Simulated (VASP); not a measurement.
Here is a VASP 6.6.1 calculation.

The input run.py:

```python
from ase.calculators.vasp import Vasp
from ase.dft.bandgap import bandgap
from ase.io import read

atoms = read('POSCAR')
calc = Vasp(
    directory='calc',
    xc='lda',
    pp='LDA',
    setups='gw',
    prec='Accurate',
    encut=550,
    ediff=1e-06,
    ismear=0,
    sigma=0.05,
    lreal=False,
    lasph=True,
    nelm=100,
    algo='Normal',
    isif=2,
    lwave=False,
    lcharg=True,
    lelf=True,
    lvhar=True,
    kpts=[9, 9, 5],
    gamma=True,
    nbands=20,
)
atoms.calc = calc

print('energy (eV):', atoms.get_potential_energy())
print('free energy (eV):', atoms.get_potential_energy(force_consistent=True))
print('forces (eV/A):')
print(atoms.get_forces())
print('stress (eV/A^3, Voigt):', atoms.get_stress())
print('Fermi level (eV):', calc.get_fermi_level())
gap, top, bottom = bandgap(calc)
print('band gap (eV):', gap, 'from (spin, k, band)', top, 'to', bottom)
```

File POSCAR:

```
Sc2C
1.0
    3.3328371529      0.0000000000      0.0000000000
   -1.6664185764      2.8863216411      0.0000000000
    0.0000000000      0.0000000000      5.6498681600
Sc C
2 1
Direct
    0.3333333333      0.6666666667      0.2824363300
    0.6666666667      0.3333333333      0.7175636700
    0.0000000000      0.0000000000      0.5000000000
```

Potentials or basis: VASP PAW LDA potentials, release 64 (Sc_sv_GW, C_GW).

Launch:

```bash
$ python run.py
```

Question: Estimate the largest force.

Answer: 0.505 eV/Å.

Question: Predict the pressure.

Answer: -7.1 GPa.

Question: Estimate the band gap on the k mesh.

Answer: None (metal or under the smearing width).

Stress tensor (GPa, compression positive):
```
-7.63  0.00  0.00
 0.00 -7.63  0.00
 0.00  0.00 -5.94
```

Cost: the LDA single point behind this (3 atoms in its input) took 43 s of wall time on one MPI rank of Intel Xeon 6975P-C (Granite Rapids). The host was shared with other jobs, which can slow a run.
